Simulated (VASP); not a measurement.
# The (2 1 1) face of Al (space group 225) in VASP, part 2 of 3

Aim: model the (2 1 1) face of Al (space group 225) by a slab and find how far its highest filled level lies below the vacuum.

VASP 6.6.1; PBEsol; plane waves and PAW (Al).

So far. Step 2 (Surface relaxation): The run ended after 10 ionic steps, 0.075 eV below its first step, once the forces on the free atoms met EDIFFG = -0.03.

### 3. Potential and states of the slab

A static run writes the electrostatic potential without exchange and correlation (LVHAR), which is flat in the vacuum and gives the level to count from. The dipole correction cancels the field that unlike faces would set up across the vacuum.

INCAR reads:

```
SYSTEM = Al
PREC = Normal
ENCUT = 300
EDIFF = 1E-06
NELM = 120
ISMEAR = 0
SIGMA = 0.05
LREAL = Auto
ALGO = Fast
GGA = PS
NBANDS = 60
LORBIT = 11
LWAVE = .TRUE.
LCHARG = .TRUE.
IDIPOL = 3
LDIPOL = .TRUE.
DIPOL = 0.5 0.5 0.5
LVHAR = .TRUE.
LVACPOTAV = .TRUE.
LELF = .TRUE.
NEDOS = 1500
```

POSCAR reads:

```
Al
1.0
    2.8635066922      0.0000000000      0.0000000000
   -5.7270133843      7.0141302708      0.0000000000
    0.0000000000      0.0000000000     26.3993476966
Al
16
Direct
    0.6969805101      0.8484902556      0.7293589874
    0.5457168795      0.5228584392      0.7003043171
    0.3790052227      0.1895026113      0.6753585802
    0.2092828182      0.8546414096      0.6380715448
    0.0375900899      0.5187950445      0.6084132539
    0.8750000000      0.1875000000      0.5782806440
    0.7083333330      0.8541666670      0.5469683870
    0.5416666670      0.5208333330      0.5156561290
    0.3750000000      0.1875000000      0.4843438710
    0.2083333330      0.8541666670      0.4530316130
    0.0416666670      0.5208333330      0.4217193560
    0.8790765771      0.1895382885      0.3915867461
    0.7073838478      0.8536919244      0.3619284552
    0.5376614443      0.5188307217      0.3246414198
    0.3709497875      0.1854748938      0.2996956829
    0.2196861559      0.8598430784      0.2706410126
```

KPOINTS reads:

```
Automatic mesh
0
Gamma
11 11 1
0 0 0
```

KPOINTS_OPT reads:

```
Line mode
14
Line-mode
Reciprocal
  0.00000000   0.00000000   0.00000000 GAMMA
  0.50000000  -1.00000000   0.00000000 X

  0.50000000  -1.00000000   0.00000000 X
  0.50000000  -0.50000000   0.00000000 S

  0.50000000  -0.50000000   0.00000000 S
  0.00000000   0.50000000   0.00000000 Y

  0.00000000   0.50000000   0.00000000 Y
  0.00000000   0.00000000   0.00000000 GAMMA

  0.00000000   0.00000000   0.00000000 GAMMA
  0.50000000  -0.50000000   0.00000000 S
```

PAW data sets: Al (PBE family, release 64).

Command:

```console
> mpirun -np 4 vasp_std
```

The program printed:

```text
[banner, memory and clock lines left out]
running    4 mpi-ranks, on    1 nodes
 distrk:  each k-point on    4 cores,    1 groups
 distr:  one band on    1 cores,    4 groups

 POSCAR found type information on POSCAR Al
 POSCAR found :  1 types and      16 ions
 [... a notice as in an earlier step ...]

 LDA part: xc-table for (Slater+PW92), standard interpolation
 POSCAR, INCAR and KPOINTS ok, starting setup
 FFT: planning ... GRIDC
 FFT: planning ... GRID_SOFT
 FFT: planning ... GRID
 WAVECAR not read
 entering main loop
       N       E                     dE             d eps       ncg     rms          rms(c)
DAV:   1     0.561152140987E+02    0.56115E+02   -0.10575E+04  4360   0.386E+02
DAV:   2    -0.588927366678E+02   -0.11501E+03   -0.10683E+03  5508   0.908E+01
DAV:   3    -0.646550166512E+02   -0.57623E+01   -0.55734E+01  5648   0.182E+01
DAV:   4    -0.648507623003E+02   -0.19575E+00   -0.19558E+00  6200   0.372E+00
DAV:   5    -0.648568278647E+02   -0.60656E-02   -0.60652E-02  6108   0.630E-01    0.632E+00
RMM:   6    -0.641770036452E+02    0.67982E+00   -0.60273E-01  5144   0.103E+00    0.431E+00
RMM:   7    -0.630012868244E+02    0.11757E+01   -0.16273E-01  4802   0.579E-01    0.261E+00
RMM:   8    -0.627044632874E+02    0.29682E+00   -0.13506E-01  5306   0.642E-01    0.625E-01
RMM:   9    -0.626923057983E+02    0.12157E-01   -0.20350E-02  5765   0.314E-01    0.322E-01
RMM:  10    -0.626930949401E+02   -0.78914E-03   -0.55283E-03  5691   0.187E-01    0.167E-01
RMM:  11    -0.626935992045E+02   -0.50426E-03   -0.32198E-03  5864   0.127E-01    0.444E-02
RMM:  12    -0.626943564342E+02   -0.75723E-03   -0.11231E-03  6069   0.751E-02    0.497E-02
RMM:  13    -0.626948441801E+02   -0.48775E-03   -0.48271E-04  5846   0.469E-02    0.432E-02
RMM:  14    -0.626951693220E+02   -0.32514E-03   -0.14230E-04  5937   0.282E-02    0.126E-02
RMM:  15    -0.626954789003E+02   -0.30958E-03   -0.88917E-05  5766   0.184E-02    0.754E-03
RMM:  16    -0.626955865707E+02   -0.10767E-03   -0.29519E-05  5789   0.117E-02    0.668E-03
RMM:  17    -0.626957853304E+02   -0.19876E-03   -0.19120E-05  5807   0.853E-03    0.755E-03
RMM:  18    -0.626959208786E+02   -0.13555E-03   -0.76549E-06  5339   0.567E-03    0.385E-03
RMM:  19    -0.626959987285E+02   -0.77850E-04   -0.46174E-06  5341   0.406E-03    0.215E-03
RMM:  20    -0.626960213868E+02   -0.22658E-04   -0.16128E-06  5146   0.265E-03    0.205E-03
RMM:  21    -0.626960286023E+02   -0.72155E-05   -0.62591E-07  5002   0.176E-03    0.146E-03
RMM:  22    -0.626960298332E+02   -0.12309E-05   -0.19013E-07  4618   0.117E-03    0.115E-03
RMM:  23    -0.626960300515E+02   -0.21824E-06   -0.57765E-08  4107   0.810E-04
|                                                                             |
|           W    W    AA    RRRRR   N    N  II  N    N   GGGG   !!!           |
|           W    W   A  A   R    R  NN   N  II  NN   N  G    G  !!!           |
|           W    W  A    A  R    R  N N  N  II  N N  N  G       !!!           |
|           W WW W  AAAAAA  RRRRR   N  N N  II  N  N N  G  GGG   !            |
|           WW  WW  A    A  R   R   N   NN  II  N   NN  G    G                |
|           W    W  A    A  R    R  N    N  II  N    N   GGGG   !!!           |
|                                                                             |
|     Did not find any points to average over, which means that no vacuum     |
|     field-free region was found. Please increase the size of  your cell     |
|     in the dimension of the dipole correction to obtain accurate            |
|     workfunction values.                                                    |
|                                                                             |

   1 F= -.62696030E+02 E0= -.62691914E+02  d E =-.823199E-02
 Start KPOINTS_OPT (optional k-point list driver)
k-point batch [1-36\70]
       N       E                     dE             ncg
DAV:   1     0.815839626487E+03   -0.39227E+05     4320
DAV:   2    -0.311614559769E+04   -0.39320E+04     5620
DAV:   3    -0.331903775580E+04   -0.20289E+03     5328
DAV:   4    -0.332578891865E+04   -0.67512E+01     6032
DAV:   5    -0.332595287646E+04   -0.16396E+00     5608
DAV:   6    -0.332596341180E+04   -0.10535E-01     6448
DAV:   7    -0.332596359743E+04   -0.18563E-03     5696
DAV:   8    -0.332596360905E+04   -0.11618E-04     4920
DAV:   9    -0.332596360962E+04   -0.56861E-06     3568
k-point batch [37-70\70]
       N       E                     dE             ncg
DAV:   1     0.872778670886E+03   -0.15660E+05     4112
DAV:   2    -0.269279972752E+04   -0.35656E+04     5004
DAV:   3    -0.286611540801E+04   -0.17332E+03     5248
DAV:   4    -0.287214196043E+04   -0.60266E+01     5792
DAV:   5    -0.287229736066E+04   -0.15540E+00     5680
DAV:   6    -0.287230639138E+04   -0.90307E-02     6136
DAV:   7    -0.287230653957E+04   -0.14819E-03     5744
DAV:   8    -0.287230654733E+04   -0.77587E-05     4944
DAV:   9    -0.287230654788E+04   -0.55223E-06     3648
 writing wavefunctions
```

Elapsed: 13 min, on 4 MPI ranks of AMD EPYC 7R43, shared host; peak memory 0.94 GiB; 52 min of CPU time.

From OUTCAR (step 3):

```text
 Found     36 irreducible k-points:

   k-points           NKPTS =     36   k-points in BZ     NKDIM =     36   number of bands    NBANDS=     60

   NELECT =      48.0000    total number of electrons

 E-fermi :   1.9476

 k-point     1 :       0.0000    0.0000    0.0000
  band No.  band energies     occupation
    ...
     17      -1.1435      2.00000
     18      -0.1956      2.00000
     19      -0.0046      2.00000
     20       1.0198      2.00000
     21       1.5517      2.00000
     22       2.1893      0.00000
     23       2.5056      0.00000
     24       2.5514      0.00000
     25       2.9593      0.00000
     26       3.0106      0.00000
    ...

 k-point     2 :       0.0909    0.0000    0.0000
  band No.  band energies     occupation
    ...
     19       0.6009      2.00000
     20       0.7141      2.00000
     21       0.9764      2.00000
     22       1.2451      2.00000
     23       1.8975      1.84305
     24       2.1523      0.00000
     25       2.7107      0.00000
     26       3.1029      0.00000
     27       3.3972      0.00000
     28       3.8912      0.00000
    ...

  Total       -6.7982821     -4.3007452     -0.5397128     -0.0000000     -0.2850312     -0.0000000
  in kB      -20.5420858    -12.9953826     -1.6308277     -0.0000000     -0.8612669     -0.0000000
  external PRESSURE =     -11.7227654 kB  Pullay stress =       0.0000000 kB

 POSITION                                       TOTAL-FORCE (eV/Angst)
 -----------------------------------------------------------------------------------
     -2.86351      5.95142     19.25460        -0.000000     -0.006622     -0.000649
     -1.43175      3.66740     18.48758        -0.000000     -0.016181      0.000927
      0.00000      1.32920     17.82903        -0.000000     -0.004920     -0.022990
     -4.29526      5.99457     16.84467        -0.000000     -0.012074     -0.005707
     -2.86351      3.63890     16.06171         0.000000      0.003929     -0.020180
      1.43175      1.31515     15.26623         0.000000      0.011125      0.073203
     -2.86351      5.99124     14.43961         0.000000      0.012945     -0.063163
     -1.43175      3.65319     13.61299        -0.000000     -0.076536     -0.098064
      0.00000      1.31515     12.78636         0.000000      0.076536      0.098064
     -4.29526      5.99124     11.95974        -0.000000     -0.012945      0.063163
     -2.86351      3.65319     11.13312        -0.000000     -0.011125     -0.073203
      1.43175      1.32945     10.33763        -0.000000     -0.003929      0.020180
     -2.86351      5.98791      9.55468         0.000000      0.012074      0.005707
     -1.43175      3.63915      8.57032         0.000000      0.004920      0.022990
     -0.00000      1.30095      7.91177         0.000000      0.016181     -0.000927
     -4.29526      6.03105      7.14475         0.000000      0.006622      0.000649
 -----------------------------------------------------------------------------------
    total drift:                                0.000037     -0.000008      0.000021

  FREE ENERGIE OF THE ION-ELECTRON SYSTEM (eV)
  ---------------------------------------------------
  free  energy   TOTEN  =       -62.6960300515 eV

  energy  without entropy=      -62.6877980590  energy(sigma->0) =      -62.69191406

 vacuum level on the upper side and lower side of the slab         6.103         6.103

 total charge
# of ion       s       p       d       tot
------------------------------------------
    1        0.475   0.299   0.000   0.775
    2        0.446   0.326   0.000   0.772
    3        0.444   0.318   0.000   0.763
    4        0.434   0.350   0.000   0.785
    5        0.432   0.348   0.000   0.780
    6        0.433   0.339   0.000   0.772
    7        0.432   0.345   0.000   0.777
    8        0.432   0.343   0.000   0.775
    9        0.432   0.343   0.000   0.775
   10        0.432   0.345   0.000   0.777
   11        0.433   0.339   0.000   0.772
   12        0.432   0.348   0.000   0.780
   13        0.434   0.350   0.000   0.785
   14        0.444   0.318   0.000   0.763
   15        0.446   0.326   0.000   0.772
   16        0.475   0.299   0.000   0.775
--------------------------------------------------
tot          7.057   5.340   0.000  12.397

[... 8 parts as in an earlier step ...]

[... 6 further parts left out ...]
```

Numbers from this step:

```yaml
electronic_cycles: 23
fermi_energy: 1.948 eV
dos_at_the_fermi_level: 6.469 states/eV/cell
vacuum_levels: 6.103, 6.103 eV
work_functions_of_the_upper_and_lower_face: 4.155, 4.155 eV
```

The electronic bands at the labelled points (eV, zero at the Fermi level; # counts the bands kept):

```csv
point,#21,#22,#23,#24,#25,#26,#27,#28
Γ,-0.40,0.24,0.56,0.60,1.01,1.06,1.20,1.72
0.46 of the way,-0.22,-0.08,0.45,0.58,1.13,1.22,1.42,1.58
X,-1.78,-1.78,-1.24,-1.24,-0.74,-0.74,-0.35,-0.35
0.54 of the way,-1.33,-1.33,-0.59,-0.59,-0.47,-0.47,-0.28,-0.28
S,-0.47,-0.47,-0.38,-0.38,0.20,0.20,0.51,0.51
0.46 of the way,-0.93,-0.75,-0.70,-0.44,-0.35,-0.01,0.22,0.66
Y,-1.77,-1.37,-1.07,-0.20,-0.19,0.71,1.19,1.62
0.46 of the way,-1.33,-1.26,-0.72,0.23,0.33,0.84,0.89,1.95
Γ,-0.40,0.24,0.56,0.60,1.01,1.06,1.20,1.72
0.54 of the way,-0.86,-0.61,-0.28,-0.14,-0.06,0.12,0.52,0.57
S,-0.47,-0.47,-0.38,-0.38,0.20,0.20,0.51,0.51
```

The density of states has structure finer than the step of the table below, so its rows give means over 0.5 eV, whole bins alone (the curve runs from -12.0 to 7.94 eV). Peaks (eV: height): total 3.81: 11.2, 4.25: 11.7, 4.91: 11.9, 5.21: 12.9, 5.58: 14.0, 6.61: 13.7, 6.98: 10.5; Al s -6.22: 1.10, -5.78: 1.05, -4.97: 1.09, -4.60: 1.03, -4.08: 0.981, -3.34: 1.08, -2.75: 1.08; Al p -2.75: 1.46, 3.81: 1.67, 4.25: 1.70, 4.62: 1.68, 5.58: 2.19, 6.61: 2.13, 6.98: 1.61.

Means over bins of 0.073 eV. Density of states against energy, zero at the Fermi level; means over each step; values in states/eV/cell:

```csv
energy (eV),total,Al s,Al p
-11.5,0,0,0
-11.0,0.464,0.123,0.00288
-10.5,1.20,0.309,0.0173
-10.0,1.59,0.398,0.0356
-9.5,2.31,0.558,0.0730
-9.0,2.62,0.608,0.106
-8.5,2.58,0.575,0.128
-8.0,3.57,0.770,0.203
-7.5,3.12,0.644,0.204
-7.0,4.01,0.792,0.296
-6.5,3.93,0.748,0.315
-6.0,4.39,0.790,0.391
-5.5,4.49,0.770,0.432
-5.0,5.00,0.830,0.505
-4.5,5.07,0.780,0.560
-4.0,5.47,0.783,0.651
-3.5,5.76,0.680,0.786
-3.0,6.12,0.657,0.885
-2.5,6.14,0.631,0.900
-2.0,5.85,0.524,0.908
-1.5,6.21,0.606,0.926
-1.0,7.48,0.761,1.08
-0.5,6.72,0.632,0.982
0.0,6.55,0.602,0.960
0.5,7.14,0.641,1.04
1.0,7.48,0.681,1.06
1.5,8.05,0.704,1.15
2.0,7.54,0.607,1.13
2.5,8.00,0.738,1.15
3.0,8.77,0.699,1.25
3.5,8.55,0.623,1.27
4.0,9.95,0.708,1.45
4.5,10.3,0.674,1.50
5.0,11.3,0.629,1.60
5.5,12.0,0.584,1.83
6.0,11.5,0.496,1.79
6.5,11.6,0.478,1.74
7.0,8.51,0.308,1.31
7.5,5.10,0.190,0.874
```

Zero at the Fermi level. Table of planar average of the electrostatic potential by height:

height (Å), planar average of the electrostatic potential (eV) and a bar from the least value:
```
        0       4.16 ##############################
        1       4.16 ##############################
        2       4.16 ##############################
        3       4.16 ##############################
        4       4.15 ##############################
        5       4.05 ##############################
        6       2.89 ###########################
        7      -5.38 #########
        8      -9.36 
        9      -6.56 ######
       10      -8.26 ##
       11      -8.26 ##
       12      -8.01 ###
       13      -7.96 ###
       14      -7.90 ###
       15      -8.03 ###
       16      -8.33 ##
       17      -7.19 #####
       18      -9.19 
       19      -7.89 ###
       20       1.04 #######################
       21       3.86 #############################
       22       4.13 ##############################
       23       4.15 ##############################
       24       4.16 ##############################
       25       4.16 ##############################
       26       4.16 ##############################
```

Density of states in the PAW spheres, an atom over height of the layer and energy from the Fermi level.

Values in states/eV, 22 rows by 16 columns, each cell a mean:
```
0.121 0.113 0.117 0.094 0.103 0.107 0.094 0.099 0.099 0.094 0.107 0.103 0.094 0.117 0.113 0.121
0.116 0.104 0.096 0.085 0.089 0.098 0.081 0.094 0.094 0.081 0.098 0.089 0.085 0.096 0.104 0.116
0.118 0.107 0.113 0.101 0.096 0.095 0.096 0.098 0.098 0.096 0.095 0.096 0.101 0.113 0.107 0.118
0.113 0.100 0.095 0.099 0.091 0.084 0.091 0.088 0.088 0.091 0.084 0.091 0.099 0.095 0.100 0.113
0.166 0.137 0.111 0.137 0.127 0.118 0.113 0.111 0.111 0.113 0.118 0.127 0.137 0.111 0.137 0.166
0.105 0.089 0.089 0.081 0.087 0.083 0.083 0.088 0.088 0.083 0.083 0.087 0.081 0.089 0.089 0.105
0.096 0.085 0.092 0.078 0.088 0.083 0.079 0.091 0.091 0.079 0.083 0.088 0.078 0.092 0.085 0.096
0.110 0.100 0.098 0.092 0.084 0.086 0.092 0.085 0.085 0.092 0.086 0.084 0.092 0.098 0.100 0.110
0.122 0.090 0.107 0.103 0.090 0.104 0.105 0.095 0.095 0.105 0.104 0.090 0.103 0.107 0.090 0.122
0.097 0.113 0.093 0.095 0.104 0.096 0.094 0.093 0.093 0.094 0.096 0.104 0.095 0.093 0.113 0.097
0.076 0.086 0.091 0.078 0.083 0.089 0.083 0.086 0.086 0.083 0.089 0.083 0.078 0.091 0.086 0.076
0.080 0.075 0.093 0.084 0.081 0.088 0.093 0.096 0.096 0.093 0.088 0.081 0.084 0.093 0.075 0.080
0.097 0.093 0.088 0.091 0.088 0.082 0.086 0.082 0.082 0.086 0.082 0.088 0.091 0.088 0.093 0.097
0.091 0.098 0.077 0.077 0.080 0.082 0.083 0.082 0.082 0.083 0.082 0.080 0.077 0.077 0.098 0.091
0.074 0.079 0.090 0.085 0.092 0.090 0.072 0.081 0.081 0.072 0.090 0.092 0.085 0.090 0.079 0.074
0.066 0.065 0.076 0.065 0.072 0.071 0.077 0.075 0.075 0.077 0.071 0.072 0.065 0.076 0.065 0.066
0.080 0.088 0.075 0.068 0.067 0.075 0.073 0.078 0.078 0.073 0.075 0.067 0.068 0.075 0.088 0.080
0.072 0.060 0.065 0.071 0.065 0.069 0.064 0.066 0.066 0.064 0.069 0.065 0.071 0.065 0.060 0.072
0.063 0.069 0.075 0.076 0.082 0.068 0.073 0.062 0.062 0.073 0.068 0.082 0.076 0.075 0.069 0.063
0.065 0.080 0.063 0.056 0.063 0.067 0.065 0.073 0.073 0.065 0.067 0.063 0.056 0.063 0.080 0.065
0.038 0.040 0.056 0.051 0.048 0.057 0.061 0.056 0.056 0.061 0.057 0.048 0.051 0.056 0.040 0.038
0.057 0.062 0.062 0.061 0.065 0.058 0.069 0.055 0.055 0.069 0.058 0.065 0.061 0.062 0.062 0.057
```
Columns: height of the layer (Å) from 7.1 to 19.3 (not evenly spaced); rows upwards: energy from the Fermi level (eV) from -7.9 to 0.5.

Force by atom:

```csv
atom,x (eV/Å),y (eV/Å),z (eV/Å),size
Al1,0.000,-0.007,-0.001,0.007
Al2,0.000,-0.016,0.001,0.016
Al3,0.000,-0.005,-0.023,0.024
Al4,0.000,-0.012,-0.006,0.013
Al5,0.000,0.004,-0.020,0.021
Al6,0.000,0.011,0.073,0.074
Al7,0.000,0.013,-0.063,0.064
Al8,0.000,-0.077,-0.098,0.124
Al9,0.000,0.077,0.098,0.124
Al10,0.000,-0.013,0.063,0.064
Al11,0.000,-0.011,-0.073,0.074
Al12,0.000,-0.004,0.020,0.021
Al13,0.000,0.012,0.006,0.013
Al14,0.000,0.005,0.023,0.024
Al15,0.000,0.016,-0.001,0.016
Al16,0.000,0.007,0.001,0.007
```

Valence density in the ca plane at fractional y = 0.848, with atoms of Al within 0.2 Å of it. It is the smooth field of the valence electrons, not physical close to the nuclei.

Ten even steps from '0' (0.00 e/Å³) to '9' (0.22 e/Å³), each cell a mean:
```
99976999999998997689999999999867752100000000
99622699999888983148999999898513663100000000
99611699889888973048998998898402663100000000
99855899999988986469999999999756753100000000
99998999986799999899999768999999742100000000
99999999851389889998997226998998642100000000
98899889840379888988996116998898642100000000
99999999974689899999998558999999742100000000
```
Columns run along c (16.0 Å, from fractional 0.31 to 0.92 of the cell), rows up along a (2.9 Å). Atoms in or near the plane, at fractional coordinates: Al at (0.73, 0.70), Al at (0.64, 0.21), Al at (0.55, 0.71), Al at (0.45, 0.21), Al at (0.36, 0.71).

Electrostatic potential energy in the ca plane at fractional y = 0.848, with atoms of Al within 0.2 Å of it. With pseudopotentials it is smooth inside the atoms' cores, unlike the true potential.

Ten even steps from '0' (-86 eV) to '9' (6 eV), each cell a mean:
```
98755789987899986468998888998655899999999999
98400489999999862027999999997301689999999999
98400489999999861027999999997201589999999999
98633689988899974358999888998534799999999999
99877899864689998789997557899878899999999999
99999999730268999999985104899999999999999999
99999999720168999999984004899999999999999999
99988999852479998889986336899888999999999999
```
Columns run along c (16.0 Å, from fractional 0.31 to 0.92 of the cell; values clipped at the 3rd and 97th percentile), rows up along a (2.9 Å). Atoms in or near the plane, at fractional coordinates: Al at (0.73, 0.70), Al at (0.64, 0.21), Al at (0.55, 0.71), Al at (0.45, 0.21), Al at (0.36, 0.71).

ELF in the ca plane at fractional y = 0.848, with atoms of Al within 0.2 Å of it. It is the smooth field of the valence electrons, not physical close to the nuclei.

Ten even steps from '0' (0.00) to '9' (0.84), each cell a mean:
```
77533577766677764336777667776535899853110000
77300377667766752015777777666202699863112000
67300377667666751015777776666201699863110000
77522577776666764236777667776434899853110000
77766777742367776667776335776678998642110000
77777677620147667766774102676678987531004000
76776677510147667766674002676678987531000000
77766777642367777667776224776678998632000000
```
Columns run along c (16.0 Å, from fractional 0.31 to 0.92 of the cell), rows up along a (2.9 Å). Atoms in or near the plane, at fractional coordinates: Al at (0.73, 0.70), Al at (0.64, 0.21), Al at (0.55, 0.71), Al at (0.45, 0.21), Al at (0.36, 0.71).

The map of layer states is cut here 0.5 eV above the Fermi level, so it leaves out the states above that.

The vacuum level lies 4.16 eV above the Fermi level at the upper face; both faces agree, as the slab has next to no dipole.

The program found no field-free point at its default tolerance, but its printed level agrees with the flat part of the planar average.

On this mesh the fine structure of the density of states is sampling noise, and high empty states may be cut by the number of bands.

[end of part 2 of 3]

[Lines on the potential files, build, host, timing and source positions are cut from VASP's logs without a mark.]

[Logs are printed without paths, hosts, clocks, repeated set-up lines and the standing remarks that a program may print on its own settings, such as how far it seeks lower states.]

[Hosts, paths, dates, database ids (printed as entryN), source tags and the programs' standing remarks are cut or masked in the printed files.]

[Runs that stopped without an error message from VASP are left out.]

[In band tables of VASP the shares of atoms and orbitals are scaled to a sum of 1 inside the atoms' spheres.]
